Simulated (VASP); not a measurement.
# Li (Im-3m) in VASP: single point with RPBE

Aim: the single point of Li with RPBE.

Program: VASP 6.6.1. These are calculated values, not measurements. Logs are shortened: lines on timing, memory, paths and dates and some standing lists are left out, and cuts for length are marked.

**1. The crystal as given**

Symmetry: Im-3m, No. 229, cubic system. Conventional cell: a = 3.509 Å, b = 3.509 Å, c = 3.509 Å, α = 90.00°, β = 90.00°, γ = 90.00°. Li (site symmetry m-3m) has 8 Li at 3.04 Å as nearest neighbours.

**2. Single point, RPBE**

Input file INCAR:

```
ALGO = Normal
EDIFF = 1E-6
ENCUT = 520
GGA = RP
ISIF = 2
ISMEAR = 0
LASPH = True
LCHARG = True
LELF = True
LREAL = False
LVHAR = True
LWAVE = False
NBANDS = 8
NELM = 100
PREC = Accurate
SIGMA = 0.1
```

Input file KPOINTS:

```
k-points
0
Gamma
  8 8 8
```

Input file POSCAR:

```
Li
1.0
   -1.7546500000      1.7546500000      1.7546500000
    1.7546500000     -1.7546500000      1.7546500000
    1.7546500000      1.7546500000     -1.7546500000
Li
1
Direct
    0.0000000000      0.0000000000      0.0000000000
```

Potentials or basis: VASP PAW PBE potentials, release 64 (Li_sv).

On the command line:

```bash
cat potpaw_PBE.64/Li_sv/POTCAR > POTCAR
mpirun -np 1 vasp_std > vasp.out
```

OUTCAR:

```text
EDIFF = 1E-6
   ENCUT = 520
   GGA = RP
   ISIF = 2
   ISMEAR = 0
   LASPH = True
   LREAL = False
   NELM = 100
   PREC = Accurate

 ion  position               nearest neighbor table
   1  0.000  0.000  0.000-

  LATTYP: Found a body centered cubic cell.
 ALAT       =     3.5093000000

  Lattice vectors:

 A1 = (  -1.7546500000,   1.7546500000,   1.7546500000)
 A2 = (   1.7546500000,  -1.7546500000,   1.7546500000)
 A3 = (   1.7546500000,   1.7546500000,  -1.7546500000)

Analysis of symmetry for initial positions (statically):
=====================================================================
 Subroutine PRICEL returns:
 Original cell was already a primitive cell.

 Routine SETGRP: Setting up the symmetry group for a
 body centered cubic supercell.

 Subroutine GETGRP returns: Found 48 space group operations
 (whereof 48 operations were pure point group operations)
 out of a pool of 48 trial point group operations.

The static configuration has the point symmetry O_h .

Analysis of symmetry for dynamics (positions and initial velocities):
=====================================================================
 Subroutine PRICEL returns:
 Original cell was already a primitive cell.

 Routine SETGRP: Setting up the symmetry group for a
 body centered cubic supercell.

 Subroutine GETGRP returns: Found 48 space group operations
 (whereof 48 operations were pure point group operations)
 out of a pool of 48 trial point group operations.

The dynamic configuration has the point symmetry O_h .

 Subroutine INISYM returns: Found 48 space group operations
 (whereof 48 operations are pure point group operations),
 and found     1 'primitive' translations

----------------------------------------------------------------------------------------

                                     Primitive cell

  volume of cell :      21.6088

  direct lattice vectors                    reciprocal lattice vectors
    -1.754650000  1.754650000  1.754650000     0.000000000  0.284957114  0.284957114
     1.754650000 -1.754650000  1.754650000     0.284957114  0.000000000  0.284957114
     1.754650000  1.754650000 -1.754650000     0.284957114  0.284957114  0.000000000

  length of vectors
     3.039142950  3.039142950  3.039142950     0.402990215  0.402990215  0.402990215

  position of ions in fractional coordinates (direct lattice)
     0.000000000  0.000000000  0.000000000

  ion indices of the primitive-cell ions
   primitive index   ion index
                 1           1

----------------------------------------------------------------------------------------

 KPOINTS: k-points

Automatic generation of k-mesh.
 Grid dimensions read from file:
 generate k-points for:    8    8    8

 Generating k-lattice:

  Cartesian coordinates                     Fractional coordinates (reciprocal lattice)
     0.000000000  0.035619639  0.035619639     0.125000000  0.000000000  0.000000000
     0.035619639  0.000000000  0.035619639     0.000000000  0.125000000  0.000000000
     0.035619639  0.035619639  0.000000000     0.000000000  0.000000000  0.125000000

  Length of vectors
     0.050373777  0.050373777  0.050373777

  Shift w.r.t. Gamma in fractional coordinates (k-lattice)
     0.000000000  0.000000000  0.000000000

 Subroutine IBZKPT returns following result:
 ===========================================

 Found     29 irreducible k-points:

 Following reciprocal coordinates:
            Coordinates               Weight
  0.000000  0.000000  0.000000      1.000000
  0.125000  0.000000  0.000000     12.000000
  0.250000  0.000000  0.000000     12.000000
  0.375000  0.000000  0.000000     12.000000
  0.500000  0.000000  0.000000      6.000000
  0.125000  0.125000  0.000000     24.000000
[... 16 lines left out ...]
 -0.250000  0.250000  0.250000      6.000000
 -0.375000  0.375000  0.250000     24.000000
 [... further k-points ...]
   k-points           NKPTS =     29   k-points in BZ     NKDIM =     29   number of bands    NBANDS=      8
   number of dos      NEDOS =    301   number of ions     NIONS =      1
   total plane-waves  NPLWV =  13824
   dimension x,y,z NGX =    24 NGY =   24 NGZ =   24
   dimension x,y,z NGXF=    48 NGYF=   48 NGZF=   48
   ions per type =               1
   NGX,Y,Z   is equivalent  to a cutoff of  13.13, 13.13, 13.13 a.u.
   NGXF,Y,Z  is equivalent  to a cutoff of  26.26, 26.26, 26.26 a.u.
 SYSTEM =  unknown system
   PREC   = accura    normal or accurate (medium, high low for compatibility)
   ISTART =      0    job   : 0-new  1-cont  2-samecut
   ICHARG =      2    charge: 1-file 2-atom 10-const
   ISPIN  =      1    spin polarized calculation?
   LNONCOLLINEAR =      F non collinear calculations
   LSORBIT =      F    spin-orbit coupling
   LASPH  =      T    aspherical Exc in radial PAW
   ENCUT  =  520.0 eV  38.22 Ry    6.18 a.u.   5.65  5.65  5.65*2*pi/ulx,y,z
   NELM   =    100;   NELMIN=  2; NELMDL= -5     # of ELM steps
   EDIFF  = 0.1E-05   stopping-criterion for ELM
   LREAL  =      F    real-space projection
   EDIFFG = 0.1E-04   stopping-criterion for IOM
   NSW    =      0    number of steps for IOM
   IBRION =     -1    ionic relax: 0-MD 1-quasi-New 2-CG
   NFREE  =      0    steps in history (QN), initial steepest desc. (CG)
   ISIF   =      2    stress and relaxation
   ISYM   =      2    0-nonsym 1-usesym 2-fastsym
   POTIM  = 0.5000    time-step for ionic-motion
   TEBEG  =    0.0;   TEEND  =   0.0 temperature during run
   PSTRESS=    0.0 pullay stress
   NELECT =       3.0000    total number of electrons
   NUPDOWN=      -1.0000    fix difference up-down
   EMIN   =  10.00;   EMAX   =-10.00  energy-range for DOS
   EFERMI =   0.00;   METHOD = LEGACY
   ISMEAR =     0;   SIGMA  =   0.10  broadening in eV -4-tet -1-fermi 0-gaus
   EFERMI_NEDOS =   21; number of points for ismear=-14 and -15
   IALGO  =     38    algorithm
   IMIX   =      4    mixing-type and parameters
     AMIX     =   0.40;   BMIX     =  1.00
     AMIX_MAG =   1.60;   BMIX_MAG =  1.00
  volume/ion in A,a.u.               =      21.61       145.82
  Fermi-wavevector in a.u.,A,eV,Ry     =   0.847692  1.601906  9.776898  0.718582
  Thomas-Fermi vector in A             =   1.963238
   LORBIT       =      0    0 simple, 1 ext, 2 COOP (PROOUT), +10 PAW based schemes
   GGA     = RP    functional components
   LHFCALC =     F    Hartree Fock is set to
   AEXX    =    0.0000 exact exchange contribution
   IVDW    =     0    specifies the selected vdW correction
   LEPSILON=     F    determine dielectric tensor
   LRPA    =     F    only Hartree local field effects (RPA)
 non-spin polarized calculation
 Gauss-broadening in eV      SIGMA  =   0.10
  energy-cutoff  :      520.00
  volume of cell :       21.61
 maximum number of plane-waves:       603
   NGX = 11   NGY = 11   NGZ = 11

 number of electron       2.9999991 magnetization

 Free energy of the ion-electron system (eV)
  ---------------------------------------------------
  ext. energy  EPLUGINS =         0.00000000
  ---------------------------------------------------
  free energy    TOTEN  =        -1.80160740 eV

  energy without entropy =       -1.79626212  energy(sigma->0) =       -1.79893476

 E-fermi :   0.5556     XC(G=0):  -6.8578

 val. band max:        0.4787180994   @ k =   0.2500   0.2500   0.0000
 cond. band min:       0.6113599015   @ k =   0.3750   0.1250   0.0000
 fundamental gap:      0.1326418021
 Fermi energy:         0.5555557648

 k-point     1 :       0.0000    0.0000    0.0000
  band No.  band energies     occupation
      1     -46.3226      2.00000
      2      -2.9741      2.00000
      3      14.6904      0.00000
      4      14.6904      0.00000
      5      14.6905      0.00000
      6      19.0923      0.00000
      7      19.0923      0.00000
      8      19.0924      0.00000

 k-point     2 :       0.1250    0.0000    0.0000
  band No.  band energies     occupation
      1     -46.3204      2.00000
      2      -2.6843      2.00000
      3      12.7112      0.00000
      4      13.5196      0.00000
      5      14.1876      0.00000
      6      16.9746      0.00000
      7      17.0315      0.00000
      8      18.9486      0.00000

 k-point     3 :       0.2500    0.0000    0.0000
  band No.  band energies     occupation
      1     -46.3152      2.00000
      2      -1.8164      2.00000
      3       8.8655      0.00000
      4      11.9384      0.00000
      5      13.1160      0.00000
      6      15.0960      0.00000
      7      16.5512      0.00000
      8      19.4243      0.00000

 k-point     4 :       0.3750    0.0000    0.0000
  band No.  band energies     occupation
      1     -46.3101      2.00000
      2      -0.4189      2.00000
      3       5.4495      0.00000
      4      10.9019      0.00000
      5      12.2577      0.00000
      6      13.9596      0.00000
      7      16.7025      0.00000
      8      20.9309      0.00000

 k-point     5 :       0.5000    0.0000    0.0000
  band No.  band energies     occupation
      1     -46.3080      2.00000
      2       0.7742      0.00199
      3       3.5662      0.00000
      4      10.5487      0.00000
      5      11.9485      0.00000
      6      13.5801      0.00000
      7      16.8578      0.00000
      8      22.3049      0.00000
[... 177 lines left out ...]
 k-point    22 :       0.2500    0.2500    0.2500
  band No.  band energies     occupation
      1     -46.3068      2.00000
      2       3.7851      0.00000
      3       3.7851      0.00000
      4       3.7852      0.00000
      5       8.4711      0.00000
      6      23.3924      0.00000
      7      23.3924      0.00000
      8      23.3925      0.00000

 k-point    23 :      -0.2500    0.2500    0.2500
  band No.  band energies     occupation
      1     -46.3091      2.00000
      2      -0.6176      2.00000
      3       8.7646      0.00000
      4       8.7647      0.00000
      5      11.0149      0.00000
      6      12.6855      0.00000
      7      20.5665      0.00000
      8      20.5665      0.00000

 k-point    24 :      -0.3750    0.3750    0.2500
  band No.  band energies     occupation
      1     -46.3047      2.00000
      2       0.8532      0.00003
      3       6.1925      0.00000
      4       7.6811      0.00000
      5      10.8887      0.00000
      6      12.8498      0.00000
      7      17.1429      0.00000
      8      20.1311      0.00000

 [... further k-points ...]
[... 5 lines left out ...]
  --------------------------------------------------------------------------------------
  -------------------------------------------------------------------------------------
  Total       -0.0466361     -0.0466361     -0.0466361     -0.0000000     -0.0000000      0.0000000
  in kB       -3.4578127     -3.4578127     -3.4578127     -0.0000000     -0.0000000      0.0000000
  external PRESSURE =      -3.4578127 kB  Pullay stress =       0.0000000 kB

 VOLUME and BASIS-vectors are now :
 -----------------------------------------------------------------------------
  energy-cutoff  :      520.00
  volume of cell :       21.61
      direct lattice vectors                 reciprocal lattice vectors
    -1.754650000  1.754650000  1.754650000     0.000000000  0.284957114  0.284957114
     1.754650000 -1.754650000  1.754650000     0.284957114  0.000000000  0.284957114
     1.754650000  1.754650000 -1.754650000     0.284957114  0.284957114  0.000000000

 POSITION                                       TOTAL-FORCE (eV/Angst)
 -----------------------------------------------------------------------------------
      0.00000      0.00000      0.00000         0.000000      0.000000      0.000000
 -----------------------------------------------------------------------------------
    total drift:                               -0.000000     -0.000000      0.000000

  FREE ENERGIE OF THE ION-ELECTRON SYSTEM (eV)
  ---------------------------------------------------
  free  energy   TOTEN  =        -1.8016074018 eV

  energy  without entropy=       -1.7962621211  energy(sigma->0) =       -1.79893476
```

Run time: 5.1 s. Hardware: 1 thread of AMD EPYC 7R13 (Zen 3), shared host; peak memory 0.1 GiB.

Results:

- Free energy: -1.8016 eV
- Band gap on the k mesh: none (metal or under the smearing width)

Caveat: the cutoff is under 1.25 times the usual one of these potentials, so pressure, stress and relaxed cells hold a basis-set (Pulay) error; the PAW data sets were made with another functional, which shifts forces and pressure a little.
